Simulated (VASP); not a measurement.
# SrGaGe (Amm2) in VASP: notebook, part 2 of 2

VASP 6.6.1.

## (4) Electric field gradients, PBEsol (shortest bond scaled by 0.76)

INCAR reads:

```
PREC = Accurate ; ENCUT = 520
EDIFF = 1E-8 ; ISMEAR = -1
SIGMA = 0.05 ; LREAL = F
LASPH = T ; NELM = 100
ALGO = Normal ; ISIF = 2
LWAVE = F ; LCHARG = F
GGA = PS ; LEFG = T
NBANDS = 26
```

KPOINTS reads:

```
Automatic mesh
0
Gamma
  8 8 7
```

POSCAR reads:

```
SrGaGe
1.0
    4.2694062071      0.0000000000      0.0000000000
   -2.1347031036      3.6974142344      0.0000000000
    0.0000000000      0.0000000000      4.7116895000
Sr Ga Ge
1 1 1
Direct
    0.0000000000      0.0000000000      0.0000000000
    0.2533333333      0.6266666667      0.5000000000
    0.7466666667      0.3733333333      0.5000000000
```

Potentials or basis: VASP PAW PBE potentials, release 64 (Sr_sv, Ga_d, Ge_d).

Started as:

```bash
> cat potpaw_PBE.64/Sr_sv/POTCAR potpaw_PBE.64/Ga_d/POTCAR potpaw_PBE.64/Ge_d/POTCAR > POTCAR
> mpirun -np 1 vasp_std > vasp.out
```

OUTCAR:

```text
PREC = Accurate
   ENCUT = 520
   EDIFF = 1E-8
   ISMEAR = -1
   LREAL = F
   LASPH = T
   NELM = 100
   ISIF = 2
   GGA = PS

 ion  position               nearest neighbor table
   1  0.000  0.000  0.000-   2 3.31   3 3.31   2 3.31   3 3.31   2 3.31   2 3.31   3 3.31   3 3.31
                             3 3.63   3 3.63   2 3.63   2 3.63
   2  0.253  0.627  0.500-   3 1.87   3 2.81   3 2.81   1 3.31   1 3.31   1 3.31   1 3.31   1 3.63
                             1 3.63
   3  0.747  0.373  0.500-   2 1.87   2 2.81   2 2.81   1 3.31   1 3.31   1 3.31   1 3.31   1 3.63
                             1 3.63

  LATTYP: Found a hexagonal cell.
 ALAT       =     4.2694062071
 C/A-ratio  =     1.1035936314

  Lattice vectors:

 A1 = (   4.2694062071,   0.0000000000,   0.0000000000)
 A2 = (  -2.1347031036,   3.6974142344,   0.0000000000)
 A3 = (   0.0000000000,   0.0000000000,   4.7116895000)

Analysis of symmetry for initial positions (statically):
[... 896 lines left out ...]
     0.000000000  0.000000000  4.711689500     0.000000000  0.000000000  0.212238094

 POSITION                                       TOTAL-FORCE (eV/Angst)
 -----------------------------------------------------------------------------------
      0.00000      0.00000      0.00000        -0.016012     -0.009245      0.000000
     -0.25616      2.31705      2.35584        11.457623      6.615062      0.000000
      2.39087      1.38037      2.35584       -11.441611     -6.605817      0.000000
 -----------------------------------------------------------------------------------
    total drift:                                0.001832      0.001048     -0.000001

  FREE ENERGIE OF THE ION-ELECTRON SYSTEM (eV)
  ---------------------------------------------------
  free  energy   TOTEN  =        -9.0968540172 eV

  energy  without entropy=       -9.0824705470  energy(sigma->0) =       -9.08966228

 Electric field gradients (V/A^2)
---------------------------------------------------------------------
 ion       V_xx      V_yy      V_zz      V_xy      V_xz      V_yz
---------------------------------------------------------------------
   1       8.990    -3.541    -5.449    10.853     0.000     0.000
   2     -44.364    26.386    17.978   -61.265     0.000     0.000
   3     -32.135    29.351     2.784   -53.255     0.000    -0.000
---------------------------------------------------------------------

 Electric field gradients after diagonalization (V/A^2)
 (convention: |V_zz| > |V_xx| > |V_yy|)
----------------------------------------------------------------------
 ion       V_xx      V_yy      V_zz     asymmetry (V_yy - V_xx)/ V_zz
----------------------------------------------------------------------
   1      -9.807    -5.449    15.256       0.286
   2      61.755    17.978   -79.733       0.549
   3      60.100     2.784   -62.884       0.911
----------------------------------------------------------------------

           NMR quadrupolar parameters

 Cq : quadrupolar parameter    Cq=e*Q*V_zz/h
 eta: asymmetry parameters     (V_yy - V_xx)/ V_zz
 Q  : nuclear electric quadrupole moment in mb (millibarn)
----------------------------------------------------------------------
 ion       Cq(MHz)       eta       Q (mb)
----------------------------------------------------------------------
   1       0.037       0.286       1.000
   2      -0.193       0.549       1.000
   3      -0.152       0.911       1.000
----------------------------------------------------------------------
```

stdout:

```text
POSCAR found type information on POSCAR SrGaGe
 POSCAR found :  3 types and       3 ions
 scaLAPACK will be used
 -----------------------------------------------------------------------------
|                                                                             |
|                                                                             |
|     You enforced a specific xc type in the INCAR file but a different       |
|     I HOPE YOU KNOW WHAT YOU ARE DOING!                                     |
|                                                                             |
 -----------------------------------------------------------------------------

 LDA part: xc-table for (Slater+PW92), standard interpolation
 POSCAR, INCAR and KPOINTS ok, starting setup
 FFT: planning ... GRIDC
 FFT: planning ... GRID_SOFT
 FFT: planning ... GRID
 WAVECAR not read
 entering main loop
ion   1

ion   2

ion   3
```

It took 1.9 min on 1 thread of Intel Xeon Platinum 8259CL at 2.50GHz (Skylake/Cascade Lake), shared host; peak memory 0.31 GiB.

Results:

- Free energy: -9.0969 eV
- Pressure: 13.9 GPa
- Largest force: 13.230 eV/Å
- Band gap on the k mesh: zero (an odd number of electrons rules out a gap without spin polarisation)
- Largest electric field gradient by atom: Sr +15.3; Ga -79.7; Ge -62.9 V/Å²

Forces on the atoms (eV/Å):
```
Sr   -0.016  -0.009   0.000
Ga   11.458   6.615   0.000
Ge  -11.442  -6.606   0.000
```

Stress tensor (GPa, compression positive):
```
33.48 20.38  0.00
20.38  9.95  0.00
 0.00  0.00 -1.66
```

Levels at points of the mesh, in eV from the Fermi level:
| k point | band 16 | band 17 | band 18 | band 19 | band 20 | band 21 |
| --- | --- | --- | --- | --- | --- | --- |
| (0.00, 0.00, 0.00) | -2.16 | -1.98 | -0.79 | 0.06 | 0.14 | 1.24 |
| (0.50, 0.00, 0.00) | -6.96 | -1.95 | -0.65 | 0.10 | 0.22 | 2.46 |
| (0.00, 0.50, 0.00) | -6.06 | -2.04 | -2.00 | -1.23 | 2.56 | 2.57 |

Electric field gradients, principal values (V/Å²):
```csv
atom,least,middle,greatest (by size)
1 Sr,-5.449,-9.807,15.256
2 Ga,17.978,61.755,-79.733
3 Ge,2.784,60.100,-62.884
```

Caveat: the cell differs from its parent crystal (shortest bond scaled by 0.76); the cell stands under pressure; without QUAD_EFG the Cq values of the log hold for a quadrupole moment of 1 mb, not for the nuclei; the PAW data sets were made with another functional, which shifts forces and pressure a little.

## (5) Electric field gradients, PBEsol (shortest bond scaled by 0.64)

INCAR reads:

```
PREC = Accurate
ENCUT = 520
EDIFF = 1E-8
ISMEAR = -1
SIGMA = 0.05
LREAL = F
LASPH = T
NELM = 100
ALGO = Normal
ISIF = 2
LWAVE = F
LCHARG = F
GGA = PS
LEFG = T
NBANDS = 26
```

KPOINTS is that of step 4.

POSCAR reads:

```
SrGaGe
1.0
    4.2694062071      0.0000000000      0.0000000000
   -2.1347031036      3.6974142344      0.0000000000
    0.0000000000      0.0000000000      4.7116895000
Sr Ga Ge
1 1 1
Direct
    0.0000000000      0.0000000000      0.0000000000
    0.2133333333      0.6066666667      0.5000000000
    0.7866666667      0.3933333333      0.5000000000
```

Potentials or basis: VASP PAW PBE potentials, release 64 (Sr_sv, Ga_d, Ge_d).

Started as:

```bash
> cat potpaw_PBE.64/Sr_sv/POTCAR potpaw_PBE.64/Ga_d/POTCAR potpaw_PBE.64/Ge_d/POTCAR > POTCAR
> mpirun -np 1 vasp_std > vasp.out
```

OUTCAR:

```text
PREC = Accurate
   ENCUT = 520
   EDIFF = 1E-8
   ISMEAR = -1
   LREAL = F
   LASPH = T
   NELM = 100
   ISIF = 2
   GGA = PS

 ion  position               nearest neighbor table
   1  0.000  0.000  0.000-   2 3.28   3 3.28   2 3.28   3 3.28   2 3.28   2 3.28   3 3.28   3 3.28
                             3 3.74   3 3.74   2 3.74   2 3.74
   2  0.213  0.607  0.500-   3 1.58   1 3.28   1 3.28   1 3.28   1 3.28   1 3.74   1 3.74
   3  0.787  0.393  0.500-   2 1.58   1 3.28   1 3.28   1 3.28   1 3.28   1 3.74   1 3.74

  LATTYP: Found a hexagonal cell.
 ALAT       =     4.2694062071
 C/A-ratio  =     1.1035936314

  Lattice vectors:

 A1 = (   4.2694062071,   0.0000000000,   0.0000000000)
 A2 = (  -2.1347031036,   3.6974142344,   0.0000000000)
 A3 = (   0.0000000000,   0.0000000000,   4.7116895000)

Analysis of symmetry for initial positions (statically):
=====================================================================
 Subroutine PRICEL returns:
 Original cell was already a primitive cell.

 Routine SETGRP: Setting up the symmetry group for a
 hexagonal supercell.

 Subroutine GETGRP returns: Found  4 space group operations
 (whereof  4 operations were pure point group operations)
 out of a pool of 24 trial point group operations.

The static configuration has the point symmetry C_2v.

Analysis of symmetry for dynamics (positions and initial velocities):
=====================================================================
 Subroutine PRICEL returns:
 Original cell was already a primitive cell.

 Routine SETGRP: Setting up the symmetry group for a
 hexagonal supercell.
[... 158 lines left out ...]
 fundamental gap:      0.0113862892
 Fermi energy:         4.3036570730

 k-point     1 :       0.0000    0.0000    0.0000
  band No.  band energies     occupation
      1     -31.3027      2.00000
      2     -21.9920      2.00000
      3     -21.3685      2.00000
      4     -21.3556      2.00000
      5     -20.7472      2.00000
      6     -20.7418      2.00000
[... 685 lines left out ...]
     25       8.9492      0.00000
     26       9.6126      0.00000

 [... further k-points ...]
[... 5 lines left out ...]
  --------------------------------------------------------------------------------------
  -------------------------------------------------------------------------------------
  Total       42.0026999     14.2663371     -1.3379336     24.0203948      0.0000000      0.0000000
  in kB      904.7853094    307.3129171    -28.8205917    517.4262698      0.0000000      0.0000000
  external PRESSURE =     394.4258783 kB  Pullay stress =       0.0000000 kB

 VOLUME and BASIS-vectors are now :
 -----------------------------------------------------------------------------
  energy-cutoff  :      520.00
  volume of cell :       74.38
      direct lattice vectors                 reciprocal lattice vectors
     4.269406207  0.000000000  0.000000000     0.234224609  0.135229641  0.000000000
    -2.134703104  3.697414234  0.000000000     0.000000000  0.270459282  0.000000000
     0.000000000  0.000000000  4.711689500     0.000000000  0.000000000  0.212238094

 POSITION                                       TOTAL-FORCE (eV/Angst)
 -----------------------------------------------------------------------------------
      0.00000      0.00000      0.00000        -0.012433     -0.007178      0.000000
     -0.38425      2.24310      2.35584        31.859626     18.394164      0.000000
      2.51895      1.45432      2.35584       -31.847193    -18.386985      0.000000
 -----------------------------------------------------------------------------------
    total drift:                               -0.001889     -0.001114      0.000000

  FREE ENERGIE OF THE ION-ELECTRON SYSTEM (eV)
  ---------------------------------------------------
  free  energy   TOTEN  =        -2.0940927022 eV

  energy  without entropy=       -2.0814351552  energy(sigma->0) =       -2.08776393

 Electric field gradients (V/A^2)
---------------------------------------------------------------------
 ion       V_xx      V_yy      V_zz      V_xy      V_xz      V_yz
---------------------------------------------------------------------
   1      24.749    -1.844   -22.905    23.031    -0.000    -0.000
   2     -51.887     7.816    44.071   -51.702    -0.000     0.000
   3     -48.557     3.450    45.107   -45.046     0.000    -0.000
---------------------------------------------------------------------

 Electric field gradients after diagonalization (V/A^2)
 (convention: |V_zz| > |V_xx| > |V_yy|)
----------------------------------------------------------------------
 ion       V_xx      V_yy      V_zz     asymmetry (V_yy - V_xx)/ V_zz
----------------------------------------------------------------------
   1     -22.905   -15.141    38.046       0.204
   2      44.071    37.666   -81.737       0.078
   3      45.107    29.459   -74.566       0.210
----------------------------------------------------------------------

           NMR quadrupolar parameters

 Cq : quadrupolar parameter    Cq=e*Q*V_zz/h
 eta: asymmetry parameters     (V_yy - V_xx)/ V_zz
 Q  : nuclear electric quadrupole moment in mb (millibarn)
----------------------------------------------------------------------
 ion       Cq(MHz)       eta       Q (mb)
----------------------------------------------------------------------
   1       0.092       0.204       1.000
   2      -0.198       0.078       1.000
   3      -0.180       0.210       1.000
----------------------------------------------------------------------
```

stdout:

```text
POSCAR found type information on POSCAR SrGaGe
 POSCAR found :  3 types and       3 ions
 scaLAPACK will be used
 -----------------------------------------------------------------------------
|                                                                             |
|                                                                             |
|     You enforced a specific xc type in the INCAR file but a different       |
|     I HOPE YOU KNOW WHAT YOU ARE DOING!                                     |
|                                                                             |
 -----------------------------------------------------------------------------

 LDA part: xc-table for (Slater+PW92), standard interpolation
 POSCAR, INCAR and KPOINTS ok, starting setup
 FFT: planning ... GRIDC
 FFT: planning ... GRID_SOFT
 FFT: planning ... GRID
 WAVECAR not read
 entering main loop
ion   1

ion   2

ion   3
```

Run time: 2 min. Hardware: 1 thread of Intel Xeon Platinum 8259CL at 2.50GHz (Skylake/Cascade Lake), shared host; peak memory 0.31 GiB.

What came out:

```yaml
Free_energy: -2.0941 eV
Pressure: 39.4 GPa
Largest_force: 36.788 eV/Å
Band_gap_on_the_k_mesh: zero (an odd number of electrons rules out a gap without spin polarisation)
Largest_electric_field_gradient_by_atom: Sr +38.0; Ga -81.7; Ge -74.6 V/Å²
```

Forces in eV/Å, atoms in the order of the input:
```
Sr   -0.012  -0.007   0.000
Ga   31.860  18.394   0.000
Ge  -31.847 -18.387   0.000
```

Electric field gradients, principal values (V/Å²):
```
atom    least   middle  greatest (by size)
1 Sr  -15.141  -22.905              38.046
2 Ga   37.666   44.071             -81.737
3 Ge   29.459   45.107             -74.566
```

Caveat: the cell differs from its parent crystal (shortest bond scaled by 0.64); atoms lie so close that the PAW spheres overlap strongly, which falsifies energies and pressures; the cell stands under pressure; without QUAD_EFG the Cq values of the log hold for a quadrupole moment of 1 mb, not for the nuclei; the PAW data sets were made with another functional, which shifts forces and pressure a little.

## (6) Overview

| cell | gap on the mesh (eV) | pressure (GPa) | largest force (eV/Å) |
| --- | --- | --- | --- |
| as given, shortest bond scaled by 0.88 | none | 1.7 | 3.69 |
| as given, shortest bond scaled by 0.82 | none | 6.0 | 7.12 |
| as given, shortest bond scaled by 0.76 | none | 13.9 | 13.23 |
| as given, shortest bond scaled by 0.64 | none | 39.4 | 36.79 |

Alike in all rows: task electric field gradients; level PBEsol; potentials or basis VASP PAW PBE potentials, release 64 (Sr_sv, Ga_d, Ge_d); no spin polarisation; k mesh 8 × 8 × 7; cutoff (eV) 520; smearing fermi-dirac 0.05 eV.

Caveats: the PAW data sets were made with another functional, which shifts forces and pressure a little; the cell stands under pressure (at least some runs); atoms lie so close that the PAW spheres overlap strongly, which falsifies energies and pressures (at least some runs).

Total energies depend on the potentials used, so only differences within one code and one set of settings carry meaning.
